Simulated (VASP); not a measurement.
# Al15FeO24 (a cell with a defect) in VASP: single point with PBE

Aim: the single point of Al15FeO24 (a cell with a defect) with PBE.

All numbers are computed with VASP 6.6.1; they aren't measurements. Logs are shortened: lines on timing, memory, paths and dates and some standing lists are left out, and cuts for length are marked.

### Step 1. The cell of the first run

The cell holds a defect, 40 atoms: a = 6.999 Å, b = 6.999 Å, c = 6.999 Å, α = 85.72°, β = 85.72°, γ = 85.72°.

### Step 2. Single point, PBE, collinear spin, ferromagnetic start

File INCAR:

```
PREC     = Accurate       # precision mode
ENCUT    = 520            # plane-wave cutoff, eV
EDIFF    = 1E-6           # SCF threshold, eV
ISMEAR   = -1             # smearing method
SIGMA    = 0.01           # smearing width, eV
LREAL    = Auto         
LASPH    = True           # aspherical terms in the spheres
NELM     = 150            # most SCF steps
ALGO     = Normal         # electronic algorithm
ISIF     = 2              # what is computed and relaxed
LWAVE    = False          # write WAVECAR
LCHARG   = False          # write CHGCAR
ISPIN    = 2              # spin polarisation
MAGMOM   = 4 0 0 0 0 0 0 0 0 0 0 0 0 0 0 0 0 0 0 0 0 0 0 0 0 0 0 0 0 0 0 0 0 0 0 0 0 0 0 0 # initial moments
LORBIT   = 11             # projections on sites
LMAXMIX  = 4              # l up to which the mixer works
GGA      = PE             # functional
NBANDS   = 128            # bands
NELECT   = 198.0
```

File KPOINTS:

```
regular mesh
0
Gamma
  3 3 3
```

File POSCAR:

```
Al15FeO24
1.0
   -4.7605000000     -2.7484759565      4.3318666667
    4.7605000000     -2.7484759565      4.3318666667
    0.0000000000      5.4969519129      4.3318666667
Fe Al O
1 15 24
Direct
    0.3619898047      0.3619898047      0.3619898047
    0.8527463187      0.8538658648      0.3502995635
    0.8538658648      0.3502995635      0.8527463187
    0.3502995635      0.8527463187      0.8538658648
    0.1524573403      0.1524573403      0.1524573403
    0.6492238194      0.6497237296      0.1463132013
    0.6497237296      0.1463132013      0.6492238194
    0.1463132013      0.6492238194      0.6497237296
    0.6474759481      0.6474759481      0.6474759481
    0.1505511624      0.1493024547      0.6458730878
    0.1493024547      0.6458730878      0.1505511624
    0.6458730878      0.1505511624      0.1493024547
    0.8522151858      0.8522151858      0.8522151858
    0.3491515849      0.3525624550      0.8526533291
    0.3525624550      0.8526533291      0.3491515849
    0.8526533291      0.3491515849      0.3525624550
    0.5958653445      0.4027950889      0.7478457734
    0.0959723507      0.9026360678      0.7494657588
    0.0856656406      0.4052692179      0.2421306758
    0.5993536966      0.9057833843      0.2500516697
    0.7478457734      0.5958653445      0.4027950889
    0.2421306758      0.0856656406      0.4052692179
    0.2500516697      0.5993536966      0.9057833843
    0.7494657588      0.0959723507      0.9026360678
    0.4027950889      0.7478457734      0.5958653445
    0.9057833843      0.2500516697      0.5993536966
    0.9026360678      0.7494657588      0.0959723507
    0.4052692179      0.2421306758      0.0856656406
    0.4048507772      0.6170336382      0.2380091877
    0.9071174285      0.0943968423      0.2459276473
    0.9011993565      0.5969643425      0.7520682132
    0.4037142086      0.0942809531      0.7451978855
    0.2380091877      0.4048507772      0.6170336382
    0.7520682132      0.9011993565      0.5969643425
    0.7451978855      0.4037142086      0.0942809531
    0.2459276473      0.9071174285      0.0943968423
    0.6170336382      0.2380091877      0.4048507772
    0.0942809531      0.7451978855      0.4037142086
    0.0943968423      0.2459276473      0.9071174285
    0.5969643425      0.7520682132      0.9011993565
```

Potentials or basis: VASP PAW PBE potentials, release 64 (Fe, Al, O).

Run with:

```sh
$ cat potpaw_PBE.64/Fe/POTCAR potpaw_PBE.64/Al/POTCAR potpaw_PBE.64/O/POTCAR > POTCAR
$ mpirun -np 1 vasp_std > vasp.out
```

OUTCAR:

```text
PREC = Accurate
   ENCUT = 520
   EDIFF = 1E-6
   ISMEAR = -1
   LREAL = Auto
   LASPH = True
   NELM = 150
   ISIF = 2
   ISPIN = 2
   LORBIT = 11
   GGA = PE
   NELECT = 198.0

 ion  position               nearest neighbor table
   1  0.362  0.362  0.362-  33 1.96  29 1.96  37 1.96  28 2.16  19 2.16  22 2.16   5 2.72  10 2.79
                            12 2.79  11 2.79   8 3.17   7 3.17   6 3.17
   2  0.853  0.854  0.350-  30 1.84  38 1.85  34 1.86  20 1.95  27 1.97  21 2.00   6 2.65  11 2.79
                            12 2.79   9 2.81   7 3.22   8 3.23   5 3.24
   3  0.854  0.350  0.853-  39 1.84  35 1.85  31 1.86  26 1.95  24 1.97  17 2.00   7 2.65  12 2.79
                            10 2.79   9 2.81   8 3.22   6 3.23   5 3.24
   4  0.350  0.853  0.854-  36 1.84  32 1.85  40 1.86  23 1.95  18 1.97  25 2.00   8 2.65  10 2.79
                            11 2.79   9 2.81   6 3.22   7 3.23   5 3.24
   5  0.152  0.152  0.152-  39 1.85  36 1.85  30 1.85  22 1.93  19 1.93  28 1.93   1 2.72  14 2.77
                            16 2.77  15 2.77   3 3.24   4 3.24   2 3.24
   6  0.649  0.650  0.146-  29 1.81  35 1.85  40 1.86  27 1.95  21 1.97  20 1.98   2 2.65  13 2.77
                            15 2.79  16 2.82   1 3.17   4 3.22   3 3.23
   7  0.650  0.146  0.649-  37 1.81  32 1.85  34 1.86  24 1.95  17 1.97  26 1.98   3 2.65  13 2.77
                            16 2.79  14 2.82   1 3.17   2 3.22   4 3.23
   8  0.146  0.649  0.650-  33 1.81  38 1.85  31 1.86  18 1.95  25 1.97  23 1.98   4 2.65  13 2.77
                            14 2.79  15 2.82   1 3.17   3 3.22   2 3.23
   9  0.647  0.647  0.647-  21 1.85  25 1.85  17 1.85  40 1.97  31 1.97  34 1.97  13 2.66   2 2.81
[... 37 lines left out ...]
  39  0.094  0.246  0.907-   3 1.84   5 1.85  14 1.98  10 2.00
  40  0.597  0.752  0.901-   4 1.86   6 1.86  13 1.96   9 1.97

  LATTYP: Found a trigonal (rhomboedric) cell.
 ALAT       =     6.9986819582
 COS(alpha) =     0.0746572682

  Lattice vectors:

 A1 = (  -4.7605000000,  -2.7484759565,   4.3318666667)
 A2 = (   4.7605000000,  -2.7484759565,   4.3318666667)
 A3 = (   0.0000000000,   5.4969519129,   4.3318666667)

Analysis of symmetry for initial positions (statically):
=====================================================================
 Subroutine PRICEL returns:
 Original cell was already a primitive cell.

 Routine SETGRP: Setting up the symmetry group for a
 trigonal (rhombohedral) supercell.

 Subroutine GETGRP returns: Found  3 space group operations
 (whereof  3 operations were pure point group operations)
 out of a pool of 12 trial point group operations.

The static configuration has the point symmetry C_3 .

Analysis of symmetry for dynamics (positions and initial velocities):
=====================================================================
 Subroutine PRICEL returns:
 Original cell was already a primitive cell.

 Routine SETGRP: Setting up the symmetry group for a
 trigonal (rhombohedral) supercell.

 Subroutine GETGRP returns: Found  3 space group operations
 (whereof  3 operations were pure point group operations)
 out of a pool of 12 trial point group operations.

The dynamic configuration has the point symmetry C_3 .

Analysis of structural, dynamic, and magnetic symmetry:
=====================================================================
 Subroutine PRICEL returns:
 Original cell was already a primitive cell.

 Routine SETGRP: Setting up the symmetry group for a
 trigonal (rhombohedral) supercell.

 Subroutine GETGRP returns: Found  3 space group operations
 (whereof  3 operations were pure point group operations)
 out of a pool of 12 trial point group operations.

The overall configuration has the point symmetry C_3 .

 Subroutine INISYM returns: Found  3 space group operations
 (whereof  3 operations are pure point group operations),
 and found     1 'primitive' translations

----------------------------------------------------------------------------------------

                                     Primitive cell

  volume of cell :     340.0720

  direct lattice vectors                    reciprocal lattice vectors
    -4.760500000 -2.748475957  4.331866667    -0.105030984 -0.060639667  0.076949121
     4.760500000 -2.748475957  4.331866667     0.105030984 -0.060639667  0.076949121
     0.000000000  5.496951913  4.331866667     0.000000000  0.121279334  0.076949121

  length of vectors
     6.998681958  6.998681958  6.998681958     0.143630930  0.143630930  0.143630930

[... 132 lines left out ...]
   LNONCOLLINEAR =      F non collinear calculations
   LSORBIT =      F    spin-orbit coupling
   LASPH  =      T    aspherical Exc in radial PAW
   ENCUT  =  520.0 eV  38.22 Ry    6.18 a.u.  13.01 13.01 13.01*2*pi/ulx,y,z
   NELM   =    150;   NELMIN=  2; NELMDL= -5     # of ELM steps
   EDIFF  = 0.1E-05   stopping-criterion for ELM
   LREAL  =      T    real-space projection
   EDIFFG = 0.1E-04   stopping-criterion for IOM
   NSW    =      0    number of steps for IOM
   IBRION =     -1    ionic relax: 0-MD 1-quasi-New 2-CG
   NFREE  =      0    steps in history (QN), initial steepest desc. (CG)
   ISIF   =      2    stress and relaxation
   ISYM   =      2    0-nonsym 1-usesym 2-fastsym
   POTIM  = 0.5000    time-step for ionic-motion
   TEBEG  =    0.0;   TEEND  =   0.0 temperature during run
   PSTRESS=    0.0 pullay stress
   NELECT =     198.0000    total number of electrons
   NUPDOWN=      -1.0000    fix difference up-down
   EMIN   =  10.00;   EMAX   =-10.00  energy-range for DOS
   EFERMI =   0.00;   METHOD = LEGACY
   ISMEAR =    -1;   SIGMA  =   0.01  broadening in eV -4-tet -1-fermi 0-gaus
   EFERMI_NEDOS =   21; number of points for ismear=-14 and -15
   IALGO  =     38    algorithm
   IMIX   =      4    mixing-type and parameters
     AMIX     =   0.40;   BMIX     =  1.00
     AMIX_MAG =   1.60;   BMIX_MAG =  1.00
  volume/ion in A,a.u.               =       8.50        57.37
  Fermi-wavevector in a.u.,A,eV,Ry     =   1.367014  2.583282 25.425576  1.868727
  Thomas-Fermi vector in A             =   2.493104
   LORBIT       =     11    0 simple, 1 ext, 2 COOP (PROOUT), +10 PAW based schemes
   GGA     = PE    functional components
   LHFCALC =     F    Hartree Fock is set to
   AEXX    =    0.0000 exact exchange contribution
   IVDW    =     0    specifies the selected vdW correction
   LEPSILON=     F    determine dielectric tensor
   LRPA    =     F    only Hartree local field effects (RPA)
 spin polarized calculation
  energy-cutoff  :      520.00
  volume of cell :      340.07
 maximum number of plane-waves:      9172
 NGX is ok and might be reduce to    54
   NGX = 27   NGY = 27   NGZ = 27

 number of electron     197.9999960 magnetization       3.9997580

 Free energy of the ion-electron system (eV)
  ---------------------------------------------------
  ext. energy  EPLUGINS =         0.00000000
  ---------------------------------------------------
  free energy    TOTEN  =      -289.17120374 eV

  energy without entropy =     -289.15820470  energy(sigma->0) =     -289.16470422

 E-fermi :  10.0117     XC(G=0): -11.7699

 val. band max:       10.0109889222   @ k =  -0.3333   0.3333   0.3333
 cond. band min:      10.0122968320   @ k =   0.3333   0.0000   0.0000
 fundamental gap:      0.0013079097
 Fermi energy:        10.0116554523

 spin component 1

 k-point     1 :       0.0000    0.0000    0.0000
  band No.  band energies     occupation
      1     -13.3021      1.00000
      2     -12.1761      1.00000
      3     -12.1761      1.00000
      4     -12.0061      1.00000
      5     -11.5019      1.00000
      6     -11.5019      1.00000
[... 673 lines left out ...]
    110      15.9420      0.00000
    111      15.9647      0.00000
 Fermi energy:        10.0116554523

 spin component 2

 k-point     1 :       0.0000    0.0000    0.0000
  band No.  band energies     occupation
      1     -13.2861      1.00000
      2     -12.1575      1.00000
      3     -12.1575      1.00000
      4     -11.9803      1.00000
      5     -11.4888      1.00000
      6     -11.4888      1.00000
[... 673 lines left out ...]
    110      15.9825      0.00000
    111      16.0001      0.00000
 [bands above 111 left out]

------------------------ aborting loop because EDIFF is reached ----------------------------------------

  FORCE on cell =-STRESS in cart. coord.  units (eV):
  Direction    XX          YY          ZZ          XY          YZ          ZX
  --------------------------------------------------------------------------------------
  -------------------------------------------------------------------------------------
  Total       36.8124926     36.8124926     35.2538317      0.0000784     -0.0000000      0.0000000
  in kB      173.4342890    173.4342890    166.0909874      0.0003692     -0.0000000      0.0000000
  external PRESSURE =     170.9865218 kB  Pullay stress =       0.0000000 kB

 VOLUME and BASIS-vectors are now :
 -----------------------------------------------------------------------------
  energy-cutoff  :      520.00
  volume of cell :      340.07
      direct lattice vectors                 reciprocal lattice vectors
    -4.760500000 -2.748475957  4.331866667    -0.105030984 -0.060639667  0.076949121
     4.760500000 -2.748475957  4.331866667     0.105030984 -0.060639667  0.076949121
     0.000000000  5.496951913  4.331866667     0.000000000  0.121279334  0.076949121

 POSITION                                       TOTAL-FORCE (eV/Angst)
 -----------------------------------------------------------------------------------
      0.00000     -0.00000      4.70427         0.000000      0.000000     -0.024466
      0.00533     -2.76500      8.91027         0.004995     -0.009091      0.006534
     -2.39723      1.37789      8.91027        -0.010370      0.000219      0.006534
      2.39190      1.38712      8.91027         0.005375      0.008871      0.006534
      0.00000     -0.00000      1.98127         0.000000     -0.000000      0.012878
      0.00238     -2.76585      6.26068        -0.024780     -0.013609     -0.003128
[... 32 lines left out ...]
      0.72136      4.05101      5.40375         0.001267     -0.001096      0.002336
      0.73837      1.24607      9.74770         0.010739     -0.006155     -0.004532
 -----------------------------------------------------------------------------------
    total drift:                               -0.000000      0.000001      0.021731

  FREE ENERGIE OF THE ION-ELECTRON SYSTEM (eV)
  ---------------------------------------------------
  free  energy   TOTEN  =      -289.1712037392 eV

  energy  without entropy=     -289.1582046968  energy(sigma->0) =     -289.16470422

 total charge

# of ion       s       p       d       tot
------------------------------------------
    1        0.344   0.491   6.238   7.072
    2        0.315   0.408   0.000   0.724
    3        0.315   0.408   0.000   0.724
    4        0.315   0.408   0.000   0.724
    5        0.316   0.418   0.000   0.734
    6        0.318   0.416   0.000   0.733
[... 32 lines left out ...]
   39        1.550   3.654   0.000   5.204
   40        1.549   3.654   0.000   5.203
--------------------------------------------------
tot         42.280  94.351   6.238 142.869

 magnetization (x)

# of ion       s       p       d       tot
------------------------------------------
    1        0.016   0.030   3.450   3.496
    2       -0.000   0.000   0.000   0.000
    3       -0.000   0.000   0.000   0.000
    4       -0.000   0.000   0.000   0.000
    5        0.000  -0.000   0.000  -0.000
    6        0.000   0.001   0.000   0.001
[... 32 lines left out ...]
   39        0.000   0.003   0.000   0.003
   40        0.000   0.001   0.000   0.001
--------------------------------------------------
tot          0.052   0.331   3.450   3.833
```

It took 12 min on 1 thread of Intel Xeon 6975P-C (Granite Rapids), shared host; peak memory 0.7 GiB.

What came out:

```yaml
Free_energy: -289.1712 eV
Largest_force: 0.041 eV/Å
Net_moment: 4.00 μB per cell
Site_moments: Fe +3.50; Al +0.00, -0.00 (each value once); O +0.00, +0.04, +0.05 (each value once) μB
Valence_electrons_inside_the_program's_atomic_spheres: Fe 7.07; Al 0.72, 0.73, 0.74 (each value once); O 5.19, 5.20, 5.21 (each value once)
```

Forces on the atoms (eV/Å):
```
Fe   0.000  0.000 -0.024
Al   0.005 -0.009  0.007
Al  -0.010  0.000  0.007
Al   0.005  0.009  0.007
Al   0.000  0.000  0.013
Al  -0.025 -0.014 -0.003
Al   0.001  0.028 -0.003
Al   0.024 -0.015 -0.003
Al   0.000  0.000  0.015
Al  -0.015  0.012  0.001
Al   0.018  0.007  0.001
Al  -0.003 -0.019  0.001
Al   0.000  0.000  0.008
Al  -0.007  0.009  0.002
Al   0.012  0.002  0.002
Al  -0.004 -0.011  0.002
O   -0.001 -0.005  0.009
O    0.004 -0.001  0.004
O    0.022 -0.016 -0.024
O   -0.001  0.001  0.001
O    0.005  0.002  0.009
O    0.003  0.027 -0.024
O    0.000 -0.002  0.001
O   -0.001  0.004  0.004
O   -0.004  0.004  0.009
O    0.001  0.001  0.001
O   -0.003 -0.003  0.004
O   -0.025 -0.011 -0.024
O    0.026 -0.030  0.012
O    0.000  0.002  0.002
O    0.000  0.012 -0.005
O   -0.007 -0.016 -0.009
O    0.013  0.037  0.012
O   -0.011 -0.006 -0.005
O    0.018  0.002 -0.009
O   -0.002 -0.001  0.002
O   -0.039 -0.007  0.012
O   -0.011  0.014 -0.009
O    0.001 -0.001  0.002
O    0.011 -0.006 -0.005
```

Caveat: the cell carries a net charge on a neutralising background, which shifts energy and pressure; the cell is charged against a uniform background, so pressure and absolute levels hang on convention; semilocal functionals often make such compounds metallic where correlation or magnetic order opens a gap, which also shifts bond lengths.
